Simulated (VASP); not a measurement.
**NiI2: magnetic orders**

Aim: compare collinear orders of NiI2. The start is a cell from a database of measured crystal structures.

Calculated with VASP 6.6.1; PBEsol, DFT+U (Ni d 6 eV), spin-polarised, from parallel moments; plane waves and PAW (Ni, I), in the first sound run; inputs show where later runs differ.

The database entry behind the starting cell differs from later determinations by our own check (an axis about 0.9 % short against later determinations), so it need not match the best structure at ambient conditions.

## (1) The starting structure

The structure is trigonal, space group R-3m (No. 166). The conventional cell has a = 3.892 Å, b = 3.892 Å, c = 19.634 Å, α = 90.00°, β = 90.00°, γ = 120.00°. Nearest to Ni lie 6 I at 2.78 Å. Nearest to I lie 3 Ni at 2.78 Å. Farther neighbours and most contacts between anions are not listed.

Structure file:

```cif
data_structure
_symmetry_space_group_name_H-M 'R-3m:H'
_symmetry_Int_Tables_number 166
_cell_length_a 3.8920
_cell_length_b 3.8920
_cell_length_c 19.6340
_cell_angle_alpha 90.000
_cell_angle_beta 90.000
_cell_angle_gamma 120.000
_cell_volume 257.56
loop_
_atom_site_label
_atom_site_type_symbol
_atom_site_symmetry_multiplicity
_atom_site_Wyckoff_symbol
_atom_site_fract_x
_atom_site_fract_y
_atom_site_fract_z
_atom_site_occupancy
Ni1 Ni 3 a 0.00000 0.00000 0.00000 1
I1 I 6 c 0.00000 0.00000 0.25000 1
```

## (2) Magnetic order, 3 atoms, start order ferro

Each run starts from other signs of the moments at the same geometry and cutoff; gentle mixing helps it keep them. Any wave vector in a name is a fraction of the reciprocal vectors of the first cell as typed.

INCAR

```
SYSTEM = NiI2
PREC = Accurate
ENCUT = 350
EDIFF = 1E-06
NELM = 150
ISMEAR = -1
SIGMA = 0.1
LREAL = .FALSE.
ALGO = Normal
GGA = PS
NBANDS = 19
ISPIN = 2
MAGMOM = 2 0 0
LDAU = .TRUE.
LDAUTYPE = 2
LDAUL = 2 -1
LDAUU = 6 0
LDAUJ = 0 0
LDAUPRINT = 1
LASPH = .TRUE.
LMAXMIX = 4
LORBIT = 11
LWAVE = .FALSE.
LCHARG = .TRUE.
KPAR = 4
AMIX = 0.2
BMIX = 1E-04
AMIX_MAG = 0.8
BMIX_MAG = 1E-04
```

POSCAR

```
NiI2
1.0
    1.9460000000      1.1235236238      6.5446666667
   -1.9460000000      1.1235236238      6.5446666667
    0.0000000000     -2.2470472477      6.5446666667
Ni I
1 2
Direct
    0.0000000000      0.0000000000      0.0000000000
    0.2500000000      0.2500000000      0.2500000000
    0.7500000000      0.7500000000      0.7500000000
```

KPOINTS

```
Automatic mesh
0
Gamma
10 10 10
0 0 0
```

Potentials, in the order of the species: Ni and I (PBE family, release 64).

The run is started by

```console
$ mpirun -np 4 vasp_std
```

The program printed:

```text
[banner, memory and clock lines left out]
running    4 mpi-ranks, on    1 nodes
 distrk:  each k-point on    1 cores,    4 groups
 distr:  one band on    1 cores,    1 groups

 POSCAR found type information on POSCAR NiI
 POSCAR found :  2 types and       3 ions
|                                                                             |
|               ----> ADVICE to this user running VASP <----                  |
|                                                                             |
|     You enforced a specific xc type in the INCAR file but a different       |
|     [... a line on the potential file left out ...]
|     I HOPE YOU KNOW WHAT YOU ARE DOING!                                     |
|                                                                             |

 LDA part: xc-table for (Slater+PW92), standard interpolation
 POSCAR, INCAR and KPOINTS ok, starting setup
 FFT: planning ... GRIDC
 FFT: planning ... GRID_SOFT
 FFT: planning ... GRID
 WAVECAR not read
 entering main loop
       N       E                     dE             d eps       ncg     rms          rms(c)
DAV:   1     0.122575919199E+03    0.12258E+03   -0.79135E+03  8864   0.832E+02
DAV:   2     0.329269016335E+01   -0.11928E+03   -0.11464E+03  9788   0.200E+02
DAV:   3    -0.610913836952E+01   -0.94018E+01   -0.92942E+01 10791   0.665E+01
DAV:   4    -0.631631300862E+01   -0.20717E+00   -0.20708E+00 12177   0.996E+00
DAV:   5    -0.631846650227E+01   -0.21535E-02   -0.21534E-02 10662   0.922E-01    0.988E+00
DAV:   6    -0.689041135793E+01   -0.57194E+00   -0.43204E+00  9809   0.394E+01    0.799E+00
DAV:   7    -0.712021795851E+01   -0.22981E+00   -0.46626E-01 10518   0.788E+00    0.559E+00
DAV:   8    -0.736478788866E+01   -0.24457E+00   -0.28342E-01 11973   0.106E+01    0.392E+00
DAV:   9    -0.752149584339E+01   -0.15671E+00   -0.38963E-01 10538   0.167E+01    0.191E+00
DAV:  10    -0.755347792017E+01   -0.31982E-01   -0.14238E-01  9804   0.405E+00    0.956E-01
DAV:  11    -0.754630744955E+01    0.71705E-02   -0.45706E-02 10178   0.413E+00    0.309E-01
DAV:  12    -0.754809068685E+01   -0.17832E-02   -0.48613E-03 10130   0.745E-01    0.201E-01
DAV:  13    -0.754890584425E+01   -0.81516E-03   -0.73519E-04 12139   0.283E-01    0.136E-01
DAV:  14    -0.754925745773E+01   -0.35161E-03   -0.68161E-04 11086   0.600E-01    0.502E-02
DAV:  15    -0.754934543803E+01   -0.87980E-04   -0.27901E-04 11276   0.159E-01    0.291E-02
DAV:  16    -0.754937366691E+01   -0.28229E-04   -0.28025E-05 12369   0.738E-02    0.218E-02
DAV:  17    -0.754940018916E+01   -0.26522E-04   -0.22388E-05 12197   0.940E-02    0.171E-02
DAV:  18    -0.754942376678E+01   -0.23578E-04   -0.43945E-05 12163   0.143E-01    0.110E-02
DAV:  19    -0.754942887537E+01   -0.51086E-05   -0.97400E-06  9830   0.271E-02    0.531E-03
DAV:  20    -0.754942966703E+01   -0.79167E-06   -0.10149E-06  5512   0.184E-02
   1 F= -.75494297E+01 E0= -.75491195E+01  d E =-.620358E-03  mag=     1.9993
```

It took 1.8 min on 4 MPI ranks of Intel Xeon 6975P-C (Granite Rapids), shared host; peak memory 1.6 GiB.

Lines that name or quote the potential files are left out of all logs, and their timing lines are given in words.

OUTCAR, selected parts (step 2):

```text
ion  position               nearest neighbor table
   1  0.000  0.000  0.000-   3 2.78   2 2.78   3 2.78   3 2.78   2 2.78   2 2.78
   2  0.250  0.250  0.250-   1 2.78   1 2.78   1 2.78
   3  0.750  0.750  0.750-   1 2.78   1 2.78   1 2.78

  LATTYP: Found a trigonal (rhomboedric) cell.
 ALAT       =     6.9196736275
 COS(alpha) =     0.8418225954

 Subroutine GETGRP returns: Found 12 space group operations
 (whereof 12 operations were pure point group operations)

The static configuration has the point symmetry D_3d.

 Found    116 irreducible k-points:

   k-points           NKPTS =    116   k-points in BZ     NKDIM =    116   number of bands    NBANDS=     19

   dimension x,y,z NGX =    42 NGY =   42 NGZ =   42
   dimension x,y,z NGXF=    84 NGYF=   84 NGZF=   84

   ENCUT  =  350.0 eV  25.72 Ry    5.07 a.u.  10.56 10.56 10.56*2*pi/ulx,y,z

   NELECT =      24.0000    total number of electrons

 k-points in reciprocal lattice and weights: Automatic mesh
   0.00000000  0.00000000  0.00000000       0.001
   0.10000000 -0.00000000 -0.00000000       0.006
   0.20000000 -0.00000000 -0.00000000       0.006
   0.30000000 -0.00000000 -0.00000000       0.006
   0.40000000 -0.00000000 -0.00000000       0.006
   0.50000000 -0.00000000 -0.00000000       0.003
   0.10000000  0.10000000 -0.00000000       0.006
   0.20000000  0.10000000 -0.00000000       0.012
   0.30000000  0.10000000 -0.00000000       0.012
[...]
-0.40000000  0.50000000  0.40000000       0.006
   0.50000000  0.50000000  0.50000000       0.001

atom =   1  type =  1  l = 2

 onsite density matrix

spin component  1

  0.9739 -0.0000  0.0000  0.0126 -0.0000
 -0.0000  0.9847 -0.0000 -0.0000  0.0126
  0.0000 -0.0000  0.9659 -0.0000 -0.0000
  0.0126 -0.0000 -0.0000  0.9847  0.0000
 -0.0000  0.0126 -0.0000  0.0000  0.9739

spin component  2

  0.7293 -0.0000 -0.0000 -0.3425 -0.0000
 -0.0000  0.4552 -0.0000  0.0000 -0.3425
 -0.0000 -0.0000  0.9614 -0.0000 -0.0000
 -0.3425  0.0000 -0.0000  0.4552 -0.0000
 -0.0000 -0.3425 -0.0000 -0.0000  0.7293

 occupancies and eigenvectors

  o =  0.2234  v =  0.0000  0.0000  0.0000  0.0000  0.0000  0.0000 -0.8281 -0.0000  0.0000 -0.5606      0.0000  0.0000  0.0000  0.0000  0.0000  0.0000  0.0000  0.0000  0.0000  0.0000
  o =  0.2234  v =  0.0000  0.0000  0.0000  0.0000  0.0000  0.5606  0.0000  0.0000  0.8281  0.0000      0.0000  0.0000  0.0000  0.0000  0.0000  0.0000  0.0000  0.0000  0.0000  0.0000
  o =  0.9611  v =  0.0000  0.0000  0.0000  0.0000  0.0000  0.0000 -0.5606  0.0000 -0.0000  0.8281      0.0000  0.0000  0.0000  0.0000  0.0000  0.0000  0.0000  0.0000  0.0000  0.0000
  o =  0.9611  v =  0.0000  0.0000  0.0000  0.0000  0.0000 -0.8281  0.0000  0.0000  0.5606  0.0000      0.0000  0.0000  0.0000  0.0000  0.0000  0.0000  0.0000  0.0000  0.0000  0.0000
  o =  0.9614  v =  0.0000  0.0000  0.0000  0.0000  0.0000  0.0000 -0.0000 -1.0000  0.0000  0.0000      0.0000  0.0000  0.0000  0.0000  0.0000  0.0000  0.0000  0.0000  0.0000  0.0000
  o =  0.9656  v =  0.0000  0.5516 -0.0000 -0.0000 -0.8341  0.0000  0.0000  0.0000  0.0000  0.0000      0.0000  0.0000  0.0000  0.0000  0.0000  0.0000  0.0000  0.0000  0.0000  0.0000
  o =  0.9656  v = -0.8341  0.0000  0.0000  0.5516 -0.0000  0.0000  0.0000  0.0000  0.0000  0.0000      0.0000  0.0000  0.0000  0.0000  0.0000  0.0000  0.0000  0.0000  0.0000  0.0000
  o =  0.9659  v =  0.0000 -0.0000 -1.0000  0.0000  0.0000  0.0000  0.0000  0.0000  0.0000  0.0000      0.0000  0.0000  0.0000  0.0000  0.0000  0.0000  0.0000  0.0000  0.0000  0.0000
  o =  0.9930  v =  0.0000 -0.8341  0.0000 -0.0000 -0.5516  0.0000  0.0000  0.0000  0.0000  0.0000      0.0000  0.0000  0.0000  0.0000  0.0000  0.0000  0.0000  0.0000  0.0000  0.0000
  o =  0.9930  v =  0.5516  0.0000  0.0000  0.8341 -0.0000  0.0000  0.0000  0.0000  0.0000  0.0000      0.0000  0.0000  0.0000  0.0000  0.0000  0.0000  0.0000  0.0000  0.0000  0.0000

 average (electrostatic) potential at core
       1 -87.0743       2 -90.6315       3 -90.6315

 E-fermi :   5.1681

 spin component 1
 k-point     1 :       0.0000    0.0000    0.0000
  band No.  band energies     occupation
    ...
      9       4.2391      0.99991
     10       4.4083      0.99950
     11       4.4083      0.99950
     12       4.4141      0.99947
     13       4.4141      0.99947
     14       8.2370      0.00000
     15       9.3108      0.00000
     16      11.1525      0.00000
     17      11.1525      0.00000
     18      12.6693      0.00000
    ...

 k-point     2 :       0.1000   -0.0000   -0.0000
  band No.  band energies     occupation
    ...
      9       3.6783      1.00000
     10       3.9566      0.99999
     11       4.1748      0.99995
     12       4.2646      0.99988
     13       4.4216      0.99943
     14       8.7435      0.00000
     15       9.8077      0.00000
     16      10.7287      0.00000
     17      11.4208      0.00000
     18      12.4647      0.00000
    ...

 k-point     3 :       0.2000   -0.0000   -0.0000
  band No.  band energies     occupation
    ...
      9       2.4962      1.00000
     10       2.9499      1.00000
     11       3.7884      1.00000
     12       4.1351      0.99997
     13       4.2643      0.99988
     14       9.0056      0.00000
     15      10.1296      0.00000
     16      11.3451      0.00000
     17      11.7814      0.00000
     18      12.0234      0.00000
    ...

 k-point     4 :       0.3000   -0.0000   -0.0000
  band No.  band energies     occupation
    ...
      9       1.4898      1.00000
     10       2.0122      1.00000
     11       3.3926      1.00000
     12       3.8487      1.00000
     13       4.0600      0.99998
     14       8.4678      0.00000
     15      10.1818      0.00000
     16      11.1716      0.00000
     17      11.8990      0.00000
     18      12.4503      0.00000
    ...

 k-point     5 :       0.4000   -0.0000   -0.0000
  band No.  band energies     occupation
    ...
      9       0.8642      1.00000
     10       1.8509      1.00000
     11       3.1054      1.00000
     12       3.3591      1.00000
     13       3.9040      1.00000
     14       8.0663      0.00000
     15       9.6802      0.00000
     16      11.0496      0.00000
     17      11.8465      0.00000
     18      12.5438      0.00000
    ...

 k-point     6 :       0.5000   -0.0000   -0.0000
  band No.  band energies     occupation
    ...
      9       0.5865      1.00000
     10       2.1765      1.00000
     11       2.9498      1.00000
     12       3.0009      1.00000
     13       3.8470      1.00000
     14       7.9293      0.00000
     15       9.4509      0.00000
     16      11.2461      0.00000
     17      11.4249      0.00000
     18      12.5442      0.00000
    ...

  Total       -0.5724822     -0.5724822     -1.5507992     -0.0000000      0.0000000      0.0000000
  in kB      -10.6833811    -10.6833811    -28.9402533     -0.0000000      0.0000000      0.0000000
  external PRESSURE =     -16.7690052 kB  Pullay stress =       0.0000000 kB

  energy-cutoff  :      350.00
  volume of cell :       85.85
      direct lattice vectors                 reciprocal lattice vectors
     1.946000000  1.123523624  6.544666667     0.256937307  0.148342824  0.050932057
    -1.946000000  1.123523624  6.544666667    -0.256937307  0.148342824  0.050932057
     0.000000000 -2.247047248  6.544666667     0.000000000 -0.296685647  0.050932057

 POSITION                                       TOTAL-FORCE (eV/Angst)
 -----------------------------------------------------------------------------------
      0.00000      0.00000      0.00000         0.000000     -0.000000      0.000000
      0.00000     -0.00000      4.90850         0.000000     -0.000000      0.710709
      0.00000     -0.00000     14.72550         0.000000      0.000000     -0.710709
 -----------------------------------------------------------------------------------
    total drift:                                0.000000      0.000000     -0.000000

  FREE ENERGIE OF THE ION-ELECTRON SYSTEM (eV)
  ---------------------------------------------------
  free  energy   TOTEN  =        -7.5494296670 eV

  energy  without entropy=       -7.5488093092  energy(sigma->0) =       -7.54911949

 total charge
# of ion       s       p       d       tot
------------------------------------------
    1        0.341   0.311   8.193   8.845
    2        1.512   2.754   0.023   4.289
    3        1.512   2.754   0.023   4.289
--------------------------------------------------
tot          3.366   5.819   8.239  17.424

 magnetization (x)
# of ion       s       p       d       tot
------------------------------------------
    1        0.006   0.003   1.552   1.561
    2        0.008   0.139   0.001   0.148
    3        0.008   0.139   0.001   0.148
--------------------------------------------------
tot          0.022   0.282   1.554   1.858

[... 6 further parts left out ...]
```

The cell holds one magnetic atom, so no antiferromagnetic order fits into it. The gap is read on the k-mesh alone, so it is an upper bound where the band edges lie off the mesh. The PAW data sets were made with PBE, which is usual practice but a small mismatch for other functionals.

Numbers from this step:

```
electronic cycles                                 : 20
electrons                                         : 24
free energy (TOTEN)                               : -7.549 eV
energy at zero smearing                           : -7.549 eV
Fermi energy                                      : 5.168 eV
moment of the cell, from the last line of the log : 1.999 μB
metallic                                          : no
gap on the k-mesh                                 : 1.128 eV
least direct gap on the k-mesh                    : 1.358 eV
```

Spin moment in the PAW sphere by atom:

| atom | spin moment in the PAW sphere (μB) |
| --- | --- |
| Ni1 | 1.56 |
| I2 | 0.15 |
| I3 | 0.15 |

Force by atom:

| atom | x (eV/Å) | y (eV/Å) | z (eV/Å) | size |
| --- | --- | --- | --- | --- |
| Ni1 | 0.000 | 0.000 | 0.000 | 0.000 |
| I2 | 0.000 | 0.000 | 0.711 | 0.711 |
| I3 | 0.000 | 0.000 | -0.711 | 0.711 |

Spin density in the ac plane of the conventional cell at fractional y = 0.000, with atoms of Ni and I within 0.2 Å of it.

Ten even steps from '0' (0.0 e/Å³) to '9' (1.5 e/Å³), each cell a mean:
```
64100000000025
00000000000000
00000000000000
00000000000000
00000000000000
00000000000000
00000000000000
00000000000000
00000000000000
00000000000000
00000000000000
00000000000000
00000000000000
00000000000000
00000000000000
00000000000000
00000000000000
00000000000000
00000000000000
00000000000000
00000000000000
00000000000000
00000000000000
96200000000038
```
Columns run along a (3.9 Å), rows up along c (19.6 Å), edges of the conventional cell, whose origin can differ from the input's. Atoms in or near the plane, at fractional coordinates: Ni at (0.00, 0.00), I at (0.00, 0.25), I at (0.00, 0.75).

Valence density in the ac plane of the conventional cell at fractional y = 0.000, with atoms of Ni and I within 0.2 Å of it. It is the smooth field of the valence electrons, not physical close to the nuclei.

Values in units of 1e0 e/Å³, 24 rows by 14 columns, each cell a mean:
```
5.6 3.4 1.1 0.3 0.2 0.2 0.2 0.2 0.2 0.2 0.2 0.5 1.9 4.5
0.2 0.1 0.1 0.2 0.2 0.3 0.3 0.4 0.3 0.3 0.2 0.2 0.1 0.2
0.0 0.0 0.1 0.1 0.2 0.2 0.3 0.3 0.3 0.2 0.1 0.1 0.1 0.0
0.1 0.0 0.0 0.0 0.1 0.1 0.1 0.1 0.1 0.1 0.1 0.0 0.0 0.0
0.4 0.4 0.3 0.2 0.1 0.1 0.0 0.0 0.0 0.1 0.1 0.2 0.3 0.4
0.0 0.3 0.6 0.6 0.3 0.2 0.1 0.1 0.1 0.2 0.4 0.6 0.6 0.2
0.2 0.5 0.6 0.6 0.3 0.2 0.1 0.1 0.1 0.2 0.4 0.6 0.6 0.3
0.3 0.3 0.2 0.2 0.2 0.2 0.2 0.2 0.2 0.2 0.2 0.2 0.3 0.3
0.0 0.1 0.1 0.1 0.1 0.2 0.2 0.3 0.2 0.2 0.1 0.1 0.1 0.0
0.0 0.0 0.1 0.1 0.2 0.3 0.4 0.4 0.4 0.3 0.2 0.1 0.1 0.0
0.0 0.0 0.1 0.1 0.2 0.2 0.3 0.3 0.3 0.2 0.1 0.1 0.0 0.0
0.0 0.0 0.0 0.0 0.1 0.1 0.1 0.1 0.1 0.1 0.0 0.0 0.0 0.0
0.0 0.0 0.0 0.0 0.1 0.1 0.1 0.1 0.1 0.1 0.1 0.0 0.0 0.0
0.0 0.0 0.1 0.1 0.2 0.3 0.4 0.4 0.3 0.2 0.2 0.1 0.1 0.0
0.0 0.0 0.1 0.1 0.2 0.3 0.4 0.4 0.4 0.3 0.2 0.1 0.1 0.0
0.1 0.1 0.1 0.1 0.1 0.2 0.2 0.2 0.2 0.2 0.1 0.1 0.1 0.1
0.4 0.4 0.3 0.3 0.2 0.2 0.1 0.1 0.1 0.2 0.2 0.3 0.4 0.4
0.0 0.3 0.6 0.6 0.4 0.2 0.1 0.1 0.1 0.2 0.5 0.7 0.5 0.1
0.3 0.5 0.6 0.5 0.3 0.1 0.1 0.1 0.1 0.2 0.4 0.6 0.6 0.4
0.3 0.3 0.2 0.1 0.1 0.0 0.0 0.0 0.0 0.1 0.1 0.2 0.2 0.3
0.0 0.0 0.0 0.1 0.1 0.1 0.1 0.1 0.1 0.1 0.1 0.0 0.0 0.0
0.0 0.1 0.1 0.1 0.2 0.3 0.3 0.4 0.3 0.2 0.2 0.1 0.1 0.1
0.3 0.2 0.2 0.2 0.2 0.3 0.3 0.3 0.3 0.3 0.2 0.2 0.2 0.3
8.1 5.0 1.7 0.4 0.2 0.1 0.1 0.1 0.1 0.1 0.2 0.7 2.8 6.6
```
Columns run along a (3.9 Å), rows up along c (19.6 Å), edges of the conventional cell, whose origin can differ from the input's. Atoms in or near the plane, at fractional coordinates: Ni at (0.00, 0.00), I at (0.00, 0.25), I at (0.00, 0.75).

The largest moment at the end is 1.56 μB, and the moments of the cell sum to 2.00 μB.

(Part 1 of 3 ends here.)

[Lines on the potential files, build, host, timing and source positions are cut from VASP's logs without a mark.]

[Logs are printed without paths, hosts, clocks, repeated set-up lines and the standing remarks that a program may print on its own settings, such as how far it seeks lower states.]

[Hosts, paths, dates, database ids (printed as entryN), source tags and the programs' standing remarks are cut or masked in the printed files.]

[Runs that stopped without an error message from VASP are left out.]

[In band tables of VASP the shares of atoms and orbitals are scaled to a sum of 1 inside the atoms' spheres.]
